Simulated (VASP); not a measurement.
# Ti3Sn in VASP: notebook

Ti3Sn is run at these levels: PBEsol; tasks: single point.

Everything below comes from runs of VASP 6.6.1. Logs are shortened: lines on timing, memory, paths and dates and some standing lists are left out, and cuts for length are marked.

### 1 The cell of the first run

It takes space group Pm-3m (No. 221, cubic). The conventional cell has a = 4.157 Å, b = 4.157 Å, c = 4.157 Å, α = 90.00°, β = 90.00°, γ = 90.00°. Within 3.9 Å of Ti (site symmetry 4/mmm) lie 8 Ti at 2.94 Å and 4 Sn at 2.94 Å. Within 3.9 Å of Sn (site symmetry m-3m) lie 12 Ti at 2.94 Å.

### 2 Single point, PBEsol

Input file INCAR:

```
PREC     = Accurate       # precision mode
ENCUT    = 520            # plane-wave cutoff, eV
EDIFF    = 1E-7           # SCF threshold, eV
ISMEAR   = 1              # smearing method
SIGMA    = 0.05           # smearing width, eV
LREAL    = False          # projectors in reciprocal space
LASPH    = True           # aspherical terms in the spheres
NELM     = 100            # most SCF steps
ALGO     = Normal         # electronic algorithm
ISIF     = 2              # what is computed and relaxed
LWAVE    = False          # write WAVECAR
LCHARG   = False          # write CHGCAR
GGA      = PS             # functional
NBANDS   = 33             # bands
```

Input file KPOINTS:

```
regular mesh
0
Gamma
  8 8 8
```

Input file POSCAR:

```
Ti3Sn
1.0
    4.1569290000      0.0000000000      0.0000000000
    0.0000000000      4.1569290000      0.0000000000
    0.0000000000      0.0000000000      4.1569290000
Ti Sn
3 1
Direct
    0.5000000000      0.5000000000      0.0000000000
    0.5000000000      0.0000000000      0.5000000000
    0.0000000000      0.5000000000      0.5000000000
    0.0000000000      0.0000000000      0.0000000000
```

Potentials or basis: VASP PAW PBE potentials, release 64 (Ti_sv, Sn_d).

On the command line:

```bash
$ cat potpaw_PBE.64/Ti_sv/POTCAR potpaw_PBE.64/Sn_d/POTCAR > POTCAR
$ mpirun -np 1 vasp_std > vasp.out
```

OUTCAR:

```text
PREC = Accurate
   ENCUT = 520
   EDIFF = 1E-7
   ISMEAR = 1
   LREAL = False
   LASPH = True
   NELM = 100
   ISIF = 2
   GGA = PS

 ion  position               nearest neighbor table
   1  0.500  0.500  0.000-   4 2.94   4 2.94   4 2.94   4 2.94
   2  0.500  0.000  0.500-   4 2.94   4 2.94   4 2.94   4 2.94
   3  0.000  0.500  0.500-   4 2.94   4 2.94   4 2.94   4 2.94
   4  0.000  0.000  0.000-   1 2.94   2 2.94   3 2.94   2 2.94   3 2.94   1 2.94   3 2.94   3 2.94
                             1 2.94   2 2.94   2 2.94   1 2.94

  LATTYP: Found a simple cubic cell.
 ALAT       =     4.1569290000

  Lattice vectors:

 A1 = (   4.1569290000,   0.0000000000,   0.0000000000)
 A2 = (   0.0000000000,   4.1569290000,   0.0000000000)
 A3 = (   0.0000000000,   0.0000000000,   4.1569290000)

Analysis of symmetry for initial positions (statically):
=====================================================================
 Subroutine PRICEL returns:
 Original cell was already a primitive cell.

 Routine SETGRP: Setting up the symmetry group for a
 simple cubic supercell.

 Subroutine GETGRP returns: Found 48 space group operations
 (whereof 48 operations were pure point group operations)
 out of a pool of 48 trial point group operations.

The static configuration has the point symmetry O_h .

Analysis of symmetry for dynamics (positions and initial velocities):
=====================================================================
 Subroutine PRICEL returns:
 Original cell was already a primitive cell.

 Routine SETGRP: Setting up the symmetry group for a
 simple cubic supercell.

 Subroutine GETGRP returns: Found 48 space group operations
 (whereof 48 operations were pure point group operations)
 out of a pool of 48 trial point group operations.

The dynamic configuration has the point symmetry O_h .

 Subroutine INISYM returns: Found 48 space group operations
 (whereof 48 operations are pure point group operations),
 and found     1 'primitive' translations

----------------------------------------------------------------------------------------

                                     Primitive cell

  volume of cell :      71.8320

  direct lattice vectors                    reciprocal lattice vectors
     4.156929000  0.000000000  0.000000000     0.240562203  0.000000000  0.000000000
     0.000000000  4.156929000  0.000000000     0.000000000  0.240562203  0.000000000
     0.000000000  0.000000000  4.156929000     0.000000000  0.000000000  0.240562203

  length of vectors
     4.156929000  4.156929000  4.156929000     0.240562203  0.240562203  0.240562203

  position of ions in fractional coordinates (direct lattice)
     0.500000000  0.500000000  0.000000000
     0.500000000  0.000000000  0.500000000
     0.000000000  0.500000000  0.500000000
     0.000000000  0.000000000  0.000000000

  ion indices of the primitive-cell ions
   primitive index   ion index
                 1           1
                 2           2
                 3           3
                 4           4

----------------------------------------------------------------------------------------

 KPOINTS: regular mesh

Automatic generation of k-mesh.
 Grid dimensions read from file:
 generate k-points for:    8    8    8

 Generating k-lattice:

  Cartesian coordinates                     Fractional coordinates (reciprocal lattice)
     0.030070275  0.000000000  0.000000000     0.125000000  0.000000000  0.000000000
     0.000000000  0.030070275  0.000000000     0.000000000  0.125000000  0.000000000
     0.000000000  0.000000000  0.030070275     0.000000000  0.000000000  0.125000000

  Length of vectors
     0.030070275  0.030070275  0.030070275

  Shift w.r.t. Gamma in fractional coordinates (k-lattice)
     0.000000000  0.000000000  0.000000000

 Subroutine IBZKPT returns following result:
 ===========================================

 Found     35 irreducible k-points:

 Following reciprocal coordinates:
            Coordinates               Weight
  0.000000  0.000000  0.000000      1.000000
  0.125000  0.000000  0.000000      6.000000
  0.250000  0.000000  0.000000      6.000000
  0.375000  0.000000  0.000000      6.000000
  0.500000  0.000000  0.000000      3.000000
  0.125000  0.125000  0.000000     12.000000
[... 16 lines left out ...]
  0.375000  0.375000  0.125000     24.000000
  0.500000  0.375000  0.125000     24.000000
 [... further k-points ...]
   k-points           NKPTS =     35   k-points in BZ     NKDIM =     35   number of bands    NBANDS=     33
   number of dos      NEDOS =    301   number of ions     NIONS =      4
   total plane-waves  NPLWV =  32768
   dimension x,y,z NGX =    32 NGY =   32 NGZ =   32
   dimension x,y,z NGXF=    64 NGYF=   64 NGZF=   64
   ions per type =               3   1
   NGX,Y,Z   is equivalent  to a cutoff of  12.80, 12.80, 12.80 a.u.
   NGXF,Y,Z  is equivalent  to a cutoff of  25.60, 25.60, 25.60 a.u.
 SYSTEM =  unknown system
   PREC   = accura    normal or accurate (medium, high low for compatibility)
   ISTART =      0    job   : 0-new  1-cont  2-samecut
   ICHARG =      2    charge: 1-file 2-atom 10-const
   ISPIN  =      1    spin polarized calculation?
   LNONCOLLINEAR =      F non collinear calculations
   LSORBIT =      F    spin-orbit coupling
   LASPH  =      T    aspherical Exc in radial PAW
   ENCUT  =  520.0 eV  38.22 Ry    6.18 a.u.   7.73  7.73  7.73*2*pi/ulx,y,z
   NELM   =    100;   NELMIN=  2; NELMDL= -5     # of ELM steps
   EDIFF  = 0.1E-06   stopping-criterion for ELM
   LREAL  =      F    real-space projection
   EDIFFG = 0.1E-05   stopping-criterion for IOM
   NSW    =      0    number of steps for IOM
   IBRION =     -1    ionic relax: 0-MD 1-quasi-New 2-CG
   NFREE  =      0    steps in history (QN), initial steepest desc. (CG)
   ISIF   =      2    stress and relaxation
   ISYM   =      2    0-nonsym 1-usesym 2-fastsym
   POTIM  = 0.5000    time-step for ionic-motion
   TEBEG  =    0.0;   TEEND  =   0.0 temperature during run
   PSTRESS=    0.0 pullay stress
   NELECT =      50.0000    total number of electrons
   NUPDOWN=      -1.0000    fix difference up-down
   EMIN   =  10.00;   EMAX   =-10.00  energy-range for DOS
   EFERMI =   0.00;   METHOD = LEGACY
   ISMEAR =     1;   SIGMA  =   0.05  broadening in eV -4-tet -1-fermi 0-gaus
   EFERMI_NEDOS =   21; number of points for ismear=-14 and -15
   IALGO  =     38    algorithm
   IMIX   =      4    mixing-type and parameters
     AMIX     =   0.40;   BMIX     =  1.00
     AMIX_MAG =   1.60;   BMIX_MAG =  1.00
  volume/ion in A,a.u.               =      17.96       121.19
  Fermi-wavevector in a.u.,A,eV,Ry     =   1.450860  2.741728 28.640199  2.104995
  Thomas-Fermi vector in A             =   2.568424
   LORBIT       =      0    0 simple, 1 ext, 2 COOP (PROOUT), +10 PAW based schemes
   GGA     = PS    functional components
   LHFCALC =     F    Hartree Fock is set to
   AEXX    =    0.0000 exact exchange contribution
   IVDW    =     0    specifies the selected vdW correction
   LEPSILON=     F    determine dielectric tensor
   LRPA    =     F    only Hartree local field effects (RPA)
 non-spin polarized calculation
 Methfessel and Paxton  Order N= 1 SIGMA  =   0.05
  energy-cutoff  :      520.00
  volume of cell :       71.83
 maximum number of plane-waves:      1956
 NGX is ok and might be reduce to    32
   NGX = 15   NGY = 15   NGZ = 15

 number of electron      49.9999975 magnetization

 Free energy of the ion-electron system (eV)
  ---------------------------------------------------
  ext. energy  EPLUGINS =         0.00000000
  ---------------------------------------------------
  free energy    TOTEN  =       -30.48994047 eV

  energy without entropy =      -30.48942261  energy(sigma->0) =      -30.48976785

 E-fermi :   9.2717     XC(G=0): -11.7573

 val. band max:        9.2655906803   @ k =   0.3750   0.1250   0.1250
 cond. band min:       9.2847572004   @ k =   0.1250   0.1250   0.1250
 fundamental gap:      0.0191665201
 Fermi energy:         9.2717447354

 k-point     1 :       0.0000    0.0000    0.0000
  band No.  band energies     occupation
      1     -47.3385      2.00000
      2     -47.2294      2.00000
      3     -47.2294      2.00000
      4     -23.8595      2.00000
      5     -23.8595      2.00000
      6     -23.8595      2.00000
[... 25 lines left out ...]
     32      11.9937      0.00000
     33      12.4074      0.00000

 k-point     2 :       0.1250    0.0000    0.0000
  band No.  band energies     occupation
      1     -47.3348      2.00000
      2     -47.2331      2.00000
      3     -47.2294      2.00000
      4     -23.8513      2.00000
      5     -23.8513      2.00000
      6     -23.8491      2.00000
[... 25 lines left out ...]
     32      11.9858      0.00000
     33      12.2779      0.00000

 k-point     3 :       0.2500    0.0000    0.0000
  band No.  band energies     occupation
      1     -47.3245      2.00000
      2     -47.2432      2.00000
      3     -47.2292      2.00000
      4     -23.8293      2.00000
      5     -23.8293      2.00000
      6     -23.8212      2.00000
[... 25 lines left out ...]
     32      11.7952      0.00000
     33      12.0722      0.00000

 k-point     4 :       0.3750    0.0000    0.0000
  band No.  band energies     occupation
      1     -47.3106      2.00000
      2     -47.2571      2.00000
      3     -47.2291      2.00000
      4     -23.8009      2.00000
      5     -23.8009      2.00000
      6     -23.7873      2.00000
[... 673 lines left out ...]
     32      11.4309      0.00000
     33      11.4474      0.00000

 k-point    23 :       0.3750    0.3750    0.1250
  band No.  band energies     occupation
      1     -47.2864      2.00000
      2     -47.2600      2.00000
      3     -47.2496      2.00000
      4     -23.8892      2.00000
      5     -23.8103      2.00000
      6     -23.7903      2.00000
[... 25 lines left out ...]
     32      11.1524      0.00000
     33      11.4107      0.00000

 k-point    24 :       0.5000    0.3750    0.1250
  band No.  band energies     occupation
      1     -47.2781      2.00000
      2     -47.2653      2.00000
      3     -47.2524      2.00000
      4     -23.8986      2.00000
      5     -23.8027      2.00000
      6     -23.7951      2.00000
[... 25 lines left out ...]
     32      11.1721      0.00000
     33      11.2798      0.00000

 [... further k-points ...]

------------------------ aborting loop because EDIFF is reached ----------------------------------------

  FORCE on cell =-STRESS in cart. coord.  units (eV):
  Direction    XX          YY          ZZ          XY          YZ          ZX
  --------------------------------------------------------------------------------------
  -------------------------------------------------------------------------------------
  Total       -1.6886916     -1.6886916     -1.6886916     -0.0000000      0.0000000     -0.0000000
  in kB      -37.6654442    -37.6654442    -37.6654442     -0.0000000      0.0000000     -0.0000000
  external PRESSURE =     -37.6654442 kB  Pullay stress =       0.0000000 kB

 VOLUME and BASIS-vectors are now :
 -----------------------------------------------------------------------------
  energy-cutoff  :      520.00
  volume of cell :       71.83
      direct lattice vectors                 reciprocal lattice vectors
     4.156929000  0.000000000  0.000000000     0.240562203  0.000000000  0.000000000
     0.000000000  4.156929000  0.000000000     0.000000000  0.240562203  0.000000000
     0.000000000  0.000000000  4.156929000     0.000000000  0.000000000  0.240562203

 POSITION                                       TOTAL-FORCE (eV/Angst)
 -----------------------------------------------------------------------------------
      2.07846      2.07846      0.00000         0.000000      0.000000      0.000000
      2.07846      0.00000      2.07846         0.000000      0.000000      0.000000
      0.00000      2.07846      2.07846         0.000000      0.000000      0.000000
      0.00000      0.00000      0.00000         0.000000      0.000000      0.000000
 -----------------------------------------------------------------------------------
    total drift:                                0.000000     -0.000000     -0.000000

  FREE ENERGIE OF THE ION-ELECTRON SYSTEM (eV)
  ---------------------------------------------------
  free  energy   TOTEN  =       -30.4899404713 eV

  energy  without entropy=      -30.4894226076  energy(sigma->0) =      -30.48976785
```

It took 1.7 min on 1 thread of Intel Xeon 8259CL, shared host; peak memory 0.21 GiB.

What came out:

* Free energy: -30.4899 eV
* Pressure: -3.8 GPa
* Band gap on the k mesh: zero (bands 25 and 26 overlap by 0.88 eV)

Levels at points of the mesh, in eV from the Fermi level:
```
           k point  band 23  band 24  band 25  band 26  band 27  band 28
(0.00, 0.00, 0.00)    -1.13    -1.13    -0.42    -0.42    -0.42     1.48
(0.50, 0.00, 0.00)    -0.70    -0.56     0.34     0.34     0.55     0.81
(0.50, 0.50, 0.00)    -0.48    -0.37    -0.37     0.51     0.51     1.29
(0.50, 0.50, 0.50)    -1.99    -1.99     0.46     0.46     0.46     0.59
```

Caveat: the cell stands under tension; the PAW data sets were made with another functional, which shifts forces and pressure a little; spin-orbit coupling is left out, which moves the levels of the heavy elements.

### 3 Single point, PBEsol

This run uses another cell than the first one, of 17.60 Å³/atom.

Input file INCAR:

```
  PREC = Accurate
  ENCUT = 520
  EDIFF = 1E-6
  ISMEAR = 1
  SIGMA = 0.05
  LREAL = F
  LASPH = T
  NELM = 100
  ALGO = Normal
  ISIF = 2
  LWAVE = F
  LCHARG = F
  GGA = PS
  NBANDS = 33
```

KPOINTS is that of step 2.

Edit POSCAR of step 2 so:

```diff
@@ -4,3 +4,3 @@
     0.0000000000      4.1569290000      0.0000000000
-    0.0000000000      0.0000000000      4.1569290000
+    0.0000000000      0.0000000000      4.0737904200
 Ti Sn
```

Potentials or basis: VASP PAW PBE potentials, release 64 (Ti_sv, Sn_d).

On the command line:

```bash
$ cat potpaw_PBE.64/Ti_sv/POTCAR potpaw_PBE.64/Sn_d/POTCAR > POTCAR
$ mpirun -np 1 vasp_std > vasp.out
```

Run time: 3.2 min. Hardware: 1 thread of Intel Xeon 8259CL, shared host; peak memory 0.28 GiB.

The run converged. Its results:

| Quantity | Value |
| --- | --- |
| Free energy | -30.5128 eV |
| Pressure | -1.5 GPa |
| Band gap on the k mesh | zero (bands 25 and 26 overlap by 0.88 eV) |

Stress tensor (GPa, compression positive):
```
-1.60  0.00  0.00
 0.00 -1.60  0.00
 0.00  0.00 -1.41
```

Levels at points of the mesh, in eV from the Fermi level:
| k point | band 21 | band 22 | band 23 | band 24 | band 25 | band 26 | band 27 | band 28 | band 29 | band 30 |
| --- | --- | --- | --- | --- | --- | --- | --- | --- | --- | --- |
| (0.00, 0.00, 0.00) | -1.83 | -1.18 | -1.15 | -1.15 | -0.49 | -0.49 | -0.20 | 1.50 | 1.50 | 1.59 |
| (0.50, 0.00, 0.00) | -2.00 | -1.93 | -0.73 | -0.58 | 0.33 | 0.42 | 0.51 | 0.83 | 1.55 | 1.62 |
| (0.50, 0.50, 0.00) | -2.31 | -1.62 | -0.42 | -0.38 | -0.38 | 0.58 | 0.58 | 1.30 | 1.31 | 1.42 |
| (0.00, 0.00, 0.50) | -2.16 | -1.89 | -0.71 | -0.55 | 0.33 | 0.33 | 0.68 | 0.83 | 1.55 | 1.55 |
| (0.50, 0.00, 0.50) | -2.43 | -1.55 | -0.52 | -0.39 | -0.39 | 0.48 | 0.52 | 1.30 | 1.41 | 1.46 |
| (0.50, 0.50, 0.50) | -2.53 | -2.01 | -2.01 | -2.00 | 0.39 | 0.51 | 0.51 | 0.64 | 1.58 | 1.58 |

Caveat: the PAW data sets were made with another functional, which shifts forces and pressure a little; spin-orbit coupling is left out, which moves the levels of the heavy elements.

### 4 Single point, PBEsol

This run uses another cell than the first one, of 17.72 Å³/atom.

Input file INCAR:

```
SYSTEM = Ti3Sn
PREC = Accurate
ENCUT = 520
EDIFF = 1E-7
ISMEAR = 1
SIGMA = 0.05
LREAL = .False.
LASPH = .True.
NELM = 100
ALGO = Normal
ISIF = 2
LWAVE = .False.
LCHARG = .False.
GGA = PS
NBANDS = 33
```

Input file KPOINTS:

```
Automatic mesh
0
Gamma
  8 8 8
  0 0 0
```

Edit POSCAR of step 3 so:

```diff
@@ -4,3 +4,3 @@
     0.0000000000      4.1569290000      0.0000000000
-    0.0000000000      0.0000000000      4.0737904200
+    0.0000000000      0.0000000000      4.1015032800
 Ti Sn
```

On the command line:

```bash
$ cat potpaw_PBE.64/Ti_sv/POTCAR potpaw_PBE.64/Sn_d/POTCAR > POTCAR
$ mpirun -np 1 vasp_std > vasp.out
```

Wall time 3.7 min (1 thread of Intel Xeon 8259CL, shared host); peak memory 0.28 GiB.

The run converged. Its results:

```yaml
Free_energy: -30.5076 eV
Pressure: -2.3 GPa
Band_gap_on_the_k_mesh: zero (bands 25 and 26 overlap by 0.88 eV)
```

Levels at points of the mesh, in eV from the Fermi level:
| k point | band 22 | band 23 | band 24 | band 25 | band 26 | band 27 | band 28 | band 29 |
| --- | --- | --- | --- | --- | --- | --- | --- | --- |
| (0.00, 0.00, 0.00) | -1.17 | -1.14 | -1.14 | -0.47 | -0.47 | -0.28 | 1.49 | 1.49 |
| (0.50, 0.00, 0.00) | -1.91 | -0.72 | -0.58 | 0.33 | 0.39 | 0.52 | 0.82 | 1.55 |
| (0.50, 0.50, 0.00) | -1.61 | -0.44 | -0.38 | -0.38 | 0.56 | 0.56 | 1.30 | 1.30 |
| (0.00, 0.00, 0.50) | -1.88 | -0.71 | -0.55 | 0.34 | 0.34 | 0.63 | 0.82 | 1.56 |
| (0.50, 0.00, 0.50) | -1.56 | -0.51 | -0.39 | -0.38 | 0.49 | 0.51 | 1.30 | 1.37 |
| (0.50, 0.50, 0.50) | -2.01 | -2.01 | -2.00 | 0.42 | 0.50 | 0.50 | 0.62 | 1.57 |

Caveat: the PAW data sets were made with another functional, which shifts forces and pressure a little; spin-orbit coupling is left out, which moves the levels of the heavy elements.

### 5 Overview

| cell | gap on the mesh (eV) | pressure (GPa) |
| --- | --- | --- |
| a = 4.157 Å, 4 atoms | none | -3.8 |
| a = 4.157, b = 4.157, c = 4.074 Å, 4 atoms | none | -1.5 |
| a = 4.157, b = 4.157, c = 4.102 Å, 4 atoms | none | -2.3 |

Alike in all rows: task single point; level PBEsol; potentials or basis VASP PAW PBE potentials, release 64 (Ti_sv, Sn_d); no spin polarisation; k mesh 8 × 8 × 8; cutoff (eV) 520; smearing methfessel-paxton 0.05 eV.

Caveats: the PAW data sets were made with another functional, which shifts forces and pressure a little; spin-orbit coupling is left out, which moves the levels of the heavy elements; the cell stands under tension (at least some runs).

Total energies depend on the potentials used, so only differences within one code and one set of settings carry meaning.
